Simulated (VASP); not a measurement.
A run of VASP 6.6.1 is set up as follows.

INCAR

```
PREC = Accurate ; ENCUT = 520
EDIFF = 1E-6 ; ISMEAR = 0
SIGMA = 0.05 ; LREAL = False
LASPH = True ; NELM = 100
ALGO = Normal ; ISIF = 2
LWAVE = False ; LCHARG = False
GGA = CA ; NBANDS = 17
```

File KPOINTS:

```
Automatic mesh
0
Gamma
  9 9 6
```

Contents of POSCAR:

```
BaAlSiH
1.0
    3.8466269243      0.0000000000      0.0000000000
   -1.9233134622      3.3312766354      0.0000000000
    0.0000000000      0.0000000000      5.2625520000
Ba Al Si H
1 1 1 1
Direct
    1.0000000000      0.0000000000      0.0004360000
    0.6666666667      0.3333333333      0.4652480000
    0.3333333333      0.6666666667      0.5423070000
    0.6666666667      0.3333333333      0.1349100000
```

Potentials or basis: VASP PAW LDA potentials, release 64 (Ba_sv, Al, Si, H).

The run is started by

```console
$ cat potpaw_LDA.64/Ba_sv/POTCAR potpaw_LDA.64/Al/POTCAR potpaw_LDA.64/Si/POTCAR potpaw_LDA.64/H/POTCAR > POTCAR
$ mpirun -np 1 vasp_std > vasp.out
```

Predict the band gap on the k mesh.

0.36 eV, indirect (least direct gap 1.65 eV).

Estimate the pressure.

18.9 GPa.

What does it give for the largest force?

0.424 eV/Å.

Forces on the atoms (eV/Å):
```
Ba   0.000  0.000 -0.057
Al   0.000  0.000 -0.424
Si   0.000  0.000  0.316
H    0.000  0.000  0.165
```

Caveat: so large a pressure means that the cell lies far from this level's equilibrium, or that cutoff or potentials fall short; spin-orbit coupling is left out, which moves the levels of the heavy elements; an odd mesh through Γ misses points on the zone boundary, where band edges often lie.

The LDA single point behind this (4 atoms in its input) took 50 s of wall time on one MPI rank of Intel Xeon Platinum 8488C (Sapphire Rapids). The host was shared with other jobs.
